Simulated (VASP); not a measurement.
# ScSi2 (P6/mmm) in VASP: settings compared, part 2 of 3

VASP 6.6.1. Earlier steps stand in the parts before.

## 3. Equation of state, PW91+D4

File run.py:

```python
from ase.calculators.vasp import Vasp
from ase.eos import EquationOfState
from ase.io import Trajectory
from ase.io import read
from ase.units import GPa

atoms = read('POSCAR')
calc = Vasp(
    directory='calc',
    pp='PBE',
    setups='recommended',
    prec='Accurate',
    encut=520,
    ediff=1e-07,
    ismear=-4,
    sigma=0.1,
    lreal=False,
    lasph=True,
    nelm=100,
    algo='Normal',
    isif=2,
    lwave=False,
    lcharg=False,
    gga='91',
    ivdw=13,
    vdw_s6=1.0,
    vdw_s8=0.77283111,
    vdw_a1=0.39581542,
    vdw_a2=4.93405761,
    kpts=[4, 4, 4],
    gamma=True,
    nelect=19.1,
)
atoms.calc = calc
cell = atoms.cell.copy()
volumes, energies = [], []
traj = Trajectory('eos.traj', 'w')
for x in [0.94, 0.96, 0.98, 1.0, 1.02, 1.04, 1.06]:
    atoms.set_cell(cell * x ** (1 / 3), scale_atoms=True)
    volumes.append(atoms.get_volume())
    energies.append(atoms.get_potential_energy())
    traj.write(atoms)
    print(f'{x:5.2f} {volumes[-1]:12.5f} {energies[-1]:14.6f}')

v0, e0, B = EquationOfState(volumes, energies, eos='murnaghan').fit()
print(f'V0 = {v0:.4f} A^3, E0 = {e0:.6f} eV, B = {B / GPa:.2f} GPa')
```

File POSCAR:

```
ScSi2
1.0
    3.6600000000      0.0000000000      0.0000000000
   -1.8300000000      3.1696529779      0.0000000000
    0.0000000000      0.0000000000      3.8700000000
Sc Si
1 2
Direct
    0.0000000000      0.0000000000      0.0000000000
    0.6666666667      0.3333333333      0.5000000000
    0.3333333333      0.6666666667      0.5000000000
```

Potentials or basis: VASP PAW PBE potentials, release 64 (Sc_sv, Si).

Command:

```bash
$ python run.py
```

What it wrote:

```text
0.94     42.20186     -16.677395
 0.96     43.09977     -16.890088
 0.98     43.99769     -17.075792
 1.00     44.89560     -17.236901
 1.02     45.79351     -17.375569
 1.04     46.69142     -17.493908
 1.06     47.58933     -17.593459
<dir> UserWarning: The minimum volume of your fit is not in your volumes.  You may not have a minimum in your dataset!
  warnings.warn(
V0 = 53.8822 A^3, E0 = -17.881358 eV, B = 103.40 GPa
```

OUTCAR:

```text
ENCUT = 520.000000
   NELECT = 19.100000
   EDIFF = 1.00e-07
   GGA = 91
   PREC = Accurate
   ISIF = 2
   ISMEAR = -4
[... 414 lines left out ...]
      0.00000      0.00000      0.00000        -0.000000      0.000000      0.000000
      1.86589      1.07727      1.97295         0.000000      0.000000      0.000000
     -0.00000      2.15455      1.97295        -0.000000     -0.000000      0.000000
 -----------------------------------------------------------------------------------
    total drift:                               -0.000000      0.000000      0.000000

  FREE ENERGIE OF THE ION-ELECTRON SYSTEM (eV)
  ---------------------------------------------------
  free  energy   TOTEN  =       -17.5934592431 eV

  energy  without entropy=      -17.5934592431  energy(sigma->0) =      -17.59345924
```

INCAR:

```text
ENCUT = 520.000000
NELECT = 19.100000
SIGMA = 0.100000
VDW_S6 = 1.000000
VDW_S8 = 0.772831
VDW_A1 = 0.395815
VDW_A2 = 4.934058
EDIFF = 1.00e-07
ALGO = Normal
GGA = 91
PREC = Accurate
ISIF = 2
ISMEAR = -4
NELM = 100
IVDW = 13
LASPH = .TRUE.
LCHARG = .FALSE.
LWAVE = .FALSE.
LREAL = .FALSE.
```

Wall time 78 s (1 thread of Intel Xeon Platinum 8488C (Sapphire Rapids), shared host); peak memory 0.16 GiB.

The run converged, but some of its settings lie outside the range that counts as converged (typed here: k = 4 × 4 × 4; ISMEAR = -4; SIGMA = 0.1; NELECT = 19.100000), so its numbers aren't taken as properties of the crystal.

Results:

* Equilibrium volume: outside the volumes run

Caveat: the k mesh is coarse (spacing up to 0.50 Å⁻¹), so the values aren't converged; the cell is charged against a uniform background, so pressure and absolute levels hang on convention; the PAW data sets were made with another functional, which shifts forces and pressure a little.

## 4. RPA correlation energy, PBE (volume scaled by 0.96)

File POSCAR:

```
ScSi2
1.0
    3.6105344768      0.0000000000      0.0000000000
   -1.8052672384      3.1268145782      0.0000000000
    0.0000000000      0.0000000000      3.8176962911
Sc Si
1 2
Direct
    0.0000000000      0.0000000000      0.0000000000
    0.6666666667      0.3333333333      0.5000000000
    0.3333333333      0.6666666667      0.5000000000
```

File INCAR.step1:

```
PREC = Accurate
ENCUT = 350
EDIFF = 1E-8
ISMEAR = 0
SIGMA = 0.05
LREAL = F
LASPH = T
NELM = 100
ALGO = Fast
LWAVE = T
LCHARG = F
GGA = PE
```

File INCAR.step2:

```
PREC = Accurate
ENCUT = 350
EDIFF = 1E-8
ISMEAR = 0
SIGMA = 0.05
LREAL = F
LASPH = T
NELM = 1
ALGO = EIGENVAL
LWAVE = F
LCHARG = F
GGA = PE
LHFCALC = T
AEXX = 1.0
ALDAC = 0.0
AGGAC = 0.0
ISTART = 1
PRECFOCK = Fast
```

File INCAR.step3:

```
PREC = Accurate
ENCUT = 350
EDIFF = 1E-8
ISMEAR = 0
SIGMA = 0.05
LREAL = F
LASPH = T
NELM = 1
ALGO = Exact
LWAVE = T
LCHARG = F
GGA = PE
NBANDS = 660
LOPTICS = T
ISTART = 1
```

File INCAR.step4:

```
PREC = Accurate
ENCUT = 350
EDIFF = 1E-8
ISMEAR = 0
SIGMA = 0.05
LREAL = F
LASPH = T
NELM = 100
ALGO = ACFDT
LWAVE = F
LCHARG = F
GGA = PE
NBANDS = 660
ENCUTGW = 250
NOMEGA = 8
ISTART = 1
PRECFOCK = Fast
```

File KPOINTS:

```
Automatic mesh
0
Gamma
  4 4 3
```

Potentials or basis: VASP PAW PBE potentials, release 64 (Sc_sv_GW, Si_GW).

Command:

```bash
$ cat potpaw_PBE.64/Sc_sv_GW/POTCAR potpaw_PBE.64/Si_GW/POTCAR > POTCAR
$ cp INCAR.step1 INCAR
$ mpirun -np 1 vasp_std > vasp.out
$ cp INCAR.step2 INCAR
$ mpirun -np 1 vasp_std > vasp.out
$ cp INCAR.step3 INCAR
$ mpirun -np 1 vasp_std > vasp.out
$ cp INCAR.step4 INCAR
$ mpirun -np 1 vasp_std > vasp.out
```

OUTCAR:

```text
PREC = Accurate
   ENCUT = 350
   EDIFF = 1E-8
   ISMEAR = 0
   LREAL = F
   LASPH = T
   NELM = 100
   GGA = PE
   ENCUTGW = 250
   ISTART = 1
   PRECFOCK = Fast

 ion  position               nearest neighbor table
   1  0.000  0.000  0.000-   2 2.83   3 2.83   2 2.83   3 2.83   2 2.83   2 2.83   3 2.83   3 2.83
                             2 2.83   2 2.83   3 2.83   3 2.83
   2  0.667  0.333  0.500-   3 2.08   3 2.08   3 2.08   1 2.83   1 2.83   1 2.83   1 2.83   1 2.83
                             1 2.83
   3  0.333  0.667  0.500-   2 2.08   2 2.08   2 2.08   1 2.83   1 2.83   1 2.83   1 2.83   1 2.83
                             1 2.83

  LATTYP: Found a hexagonal cell.
 ALAT       =     3.6105344768
 C/A-ratio  =     1.0573770492

  Lattice vectors:

 A1 = (   3.6105344768,   0.0000000000,   0.0000000000)
 A2 = (  -1.8052672384,   3.1268145782,   0.0000000000)
 A3 = (   0.0000000000,   0.0000000000,   3.8176962911)

Analysis of symmetry for initial positions (statically):
=====================================================================
 Subroutine PRICEL returns:
 Original cell was already a primitive cell.

 Routine SETGRP: Setting up the symmetry group for a
 hexagonal supercell.

 Subroutine GETGRP returns: Found 24 space group operations
 (whereof 24 operations were pure point group operations)
 out of a pool of 24 trial point group operations.

The static configuration has the point symmetry D_6h.

Analysis of symmetry for dynamics (positions and initial velocities):
=====================================================================
 Subroutine PRICEL returns:
 Original cell was already a primitive cell.

 Routine SETGRP: Setting up the symmetry group for a
 hexagonal supercell.

 Subroutine GETGRP returns: Found 24 space group operations
 (whereof 24 operations were pure point group operations)
 out of a pool of 24 trial point group operations.

The dynamic configuration has the point symmetry D_6h.

 Subroutine INISYM returns: Found 24 space group operations
 (whereof 24 operations are pure point group operations),
 and found     1 'primitive' translations

----------------------------------------------------------------------------------------

                                     Primitive cell

  volume of cell :      43.0998

  direct lattice vectors                    reciprocal lattice vectors
     3.610534477  0.000000000  0.000000000     0.276967304  0.159907148  0.000000000
    -1.805267238  3.126814578  0.000000000     0.000000000  0.319814295  0.000000000
     0.000000000  0.000000000  3.817696291     0.000000000  0.000000000  0.261938070

  length of vectors
     3.610534477  3.610534477  3.817696291     0.319814295  0.319814295  0.261938070

  position of ions in fractional coordinates (direct lattice)
     0.000000000  0.000000000  0.000000000
     0.666666667  0.333333333  0.500000000
     0.333333333  0.666666667  0.500000000

  ion indices of the primitive-cell ions
   primitive index   ion index
                 1           1
                 2           2
                 3           3

----------------------------------------------------------------------------------------

 KPOINTS: Automatic mesh

Automatic generation of k-mesh.
 Grid dimensions read from file:
 generate k-points for:    4    4    3

 Generating k-lattice:

  Cartesian coordinates                     Fractional coordinates (reciprocal lattice)
     0.069241826  0.039976787  0.000000000     0.250000000  0.000000000  0.000000000
     0.000000000  0.079953574  0.000000000     0.000000000  0.250000000  0.000000000
     0.000000000  0.000000000  0.087312690     0.000000000  0.000000000  0.333333333

  Length of vectors
     0.079953574  0.079953574  0.087312690

  Shift w.r.t. Gamma in fractional coordinates (k-lattice)
     0.000000000  0.000000000  0.000000000

 Subroutine IBZKPT returns following result:
 ===========================================

 Found      8 irreducible k-points:

 Following reciprocal coordinates:
            Coordinates               Weight
  0.000000  0.000000  0.000000      1.000000
  0.250000 -0.000000  0.000000      6.000000
  0.500000 -0.000000  0.000000      3.000000
  0.250000  0.250000  0.000000      6.000000
  0.000000  0.000000  0.333333      2.000000
  0.250000 -0.000000  0.333333     12.000000
  0.500000 -0.000000  0.333333      6.000000
  0.250000  0.250000  0.333333     12.000000
   k-points           NKPTS =      8   k-points in BZ     NKDIM =     48   number of bands    NBANDS=    660
   number of dos      NEDOS =    301   number of ions     NIONS =      3
   total plane-waves  NPLWV =  13824
   dimension x,y,z NGX =    24 NGY =   24 NGZ =   24
   dimension x,y,z NGXF=    48 NGYF=   48 NGZF=   48
   ions per type =               1   2
   NGX,Y,Z   is equivalent  to a cutoff of  11.05, 11.05, 10.45 a.u.
   NGXF,Y,Z  is equivalent  to a cutoff of  22.10, 22.10, 20.90 a.u.
 SYSTEM =  unknown system
   PREC   = accura    normal or accurate (medium, high low for compatibility)
   ISTART =      1    job   : 0-new  1-cont  2-samecut
   ICHARG =      0    charge: 1-file 2-atom 10-const
   ISPIN  =      1    spin polarized calculation?
   LNONCOLLINEAR =      F non collinear calculations
   LSORBIT =      F    spin-orbit coupling
   LASPH  =      T    aspherical Exc in radial PAW
   ENCUT  =  350.0 eV  25.72 Ry    5.07 a.u.   5.51  5.51  5.82*2*pi/ulx,y,z
   NELM   =    100;   NELMIN=  2; NELMDL=  0     # of ELM steps
   EDIFF  = 0.1E-07   stopping-criterion for ELM
   LREAL  =      F    real-space projection
   EDIFFG = 0.1E-06   stopping-criterion for IOM
   NSW    =      0    number of steps for IOM
   IBRION =     -1    ionic relax: 0-MD 1-quasi-New 2-CG
   NFREE  =      0    steps in history (QN), initial steepest desc. (CG)
   ISIF   =      0    stress and relaxation
   ISYM   =      3    0-nonsym 1-usesym 2-fastsym
   POTIM  = 0.5000    time-step for ionic-motion
   TEBEG  =    0.0;   TEEND  =   0.0 temperature during run
   PSTRESS=    0.0 pullay stress
   NELECT =      19.0000    total number of electrons
   NUPDOWN=      -1.0000    fix difference up-down
   EMIN   =  10.00;   EMAX   =-10.00  energy-range for DOS
   EFERMI =   0.00;   METHOD = LEGACY
   ISMEAR =     0;   SIGMA  =   0.05  broadening in eV -4-tet -1-fermi 0-gaus
   EFERMI_NEDOS =   21; number of points for ismear=-14 and -15
   IALGO  =     38    algorithm
   IMIX   =      4    mixing-type and parameters
     AMIX     =   0.40;   BMIX     =  1.00
     AMIX_MAG =   1.60;   BMIX_MAG =  1.00
  volume/ion in A,a.u.               =      14.37        96.95
  Fermi-wavevector in a.u.,A,eV,Ry     =   1.245951  2.354506 21.121608  1.552394
  Thomas-Fermi vector in A             =   2.380150
   LORBIT       =      0    0 simple, 1 ext, 2 COOP (PROOUT), +10 PAW based schemes
   GGA     = PE    functional components
   LHFCALC =     T    Hartree Fock is set to
   PRECFOCK=fast      Normal, Fast or Accurate (Low or Medium for compatibility)
   ENCUT4O =  -1.0   cutoff for four orbital integrals eV
   NKREDX  =     1    reduce k-point grid by
   NKREDY  =     1    reduce k-point grid by
   NKREDZ  =     1    reduce k-point grid by
   AEXX    =    1.0000 exact exchange contribution
   HFSCREEN=    0.0000 screening length (either q_TF or 0.3 A-1)
   HFSCREENC=   0.0000 screening length for correlation (either q_TF or 0.3 A-1)
   ENCUTFOCK=  -1.0 apply spherical cutoff to Coloumb kernel
   IVDW    =     0    specifies the selected vdW correction
   LEPSILON=     F    determine dielectric tensor
   LRPA    =     F    only Hartree local field effects (RPA)
   LRPAFORCE           =     F    calculate RPA forces
   ENCUTGW             = 250.0    cutoff for response function in eV
   ENCUTGWSOFT         = 200.0    soft cutoff for Coulomb kernel in GW response function in eV
   ENCUTLF             =  -1.0    cutoff for local field effects
   NELMGW              =     1    number of iterations in solving QP/BSE equation
   NELMHF              =     1    number of iterations in the inner HF iteration
   NKREDLFX            =     1    NKREDLFY  =   1   NKREDLFZ  =   1
 non-spin polarized calculation
 Gauss-broadening in eV      SIGMA  =   0.05
  energy-cutoff  :      350.00
  volume of cell :       43.10
 maximum number of plane-waves:       660
 NGX is ok and might be reduce to    24
  NGX = 14; NGY = 14; NGZ = 14
   NGX = 11   NGY = 11   NGZ = 11
 maximum number of plane-waves:       394

      cutoff energy     smooth cutoff   RPA   correlation   Hartree contr. to MP2
---------------------------------------------------------------------------------
            250.000           200.000      -30.1854576968      -70.3883228067
            238.095           190.476      -29.9942618418      -70.1647505872
            226.757           181.406      -29.7907294617      -69.9244920123
            215.959           172.768      -29.5760727667      -69.6685797990
            205.676           164.541      -29.3516236487      -69.3982034451
            195.882           156.705      -29.1152523850      -69.1104830398
            186.554           149.243      -28.8692776156      -68.8079627038
            177.670           142.136      -28.6162575411      -68.4933971981
  linear regression
  converged value                          -32.5171013624      -73.2139558270
```

Run time: 11 min. Hardware: 1 thread of Intel Xeon 6975P-C (Granite Rapids), shared host; peak memory 0.54 GiB.

The run converged, but a check on its numbers failed (symmetry, net force, bounds or a known fault of this set-up), so they aren't taken as properties of the crystal.

Caveat: the k mesh is coarse (spacing up to 0.55 Å⁻¹), so the values aren't converged; the cutoff lies under the usual one of these potentials, so the numbers hold a large basis-set error; the ground state has no gap, which makes the many-body step unreliable.

(Part 2 of 3 ends here.)
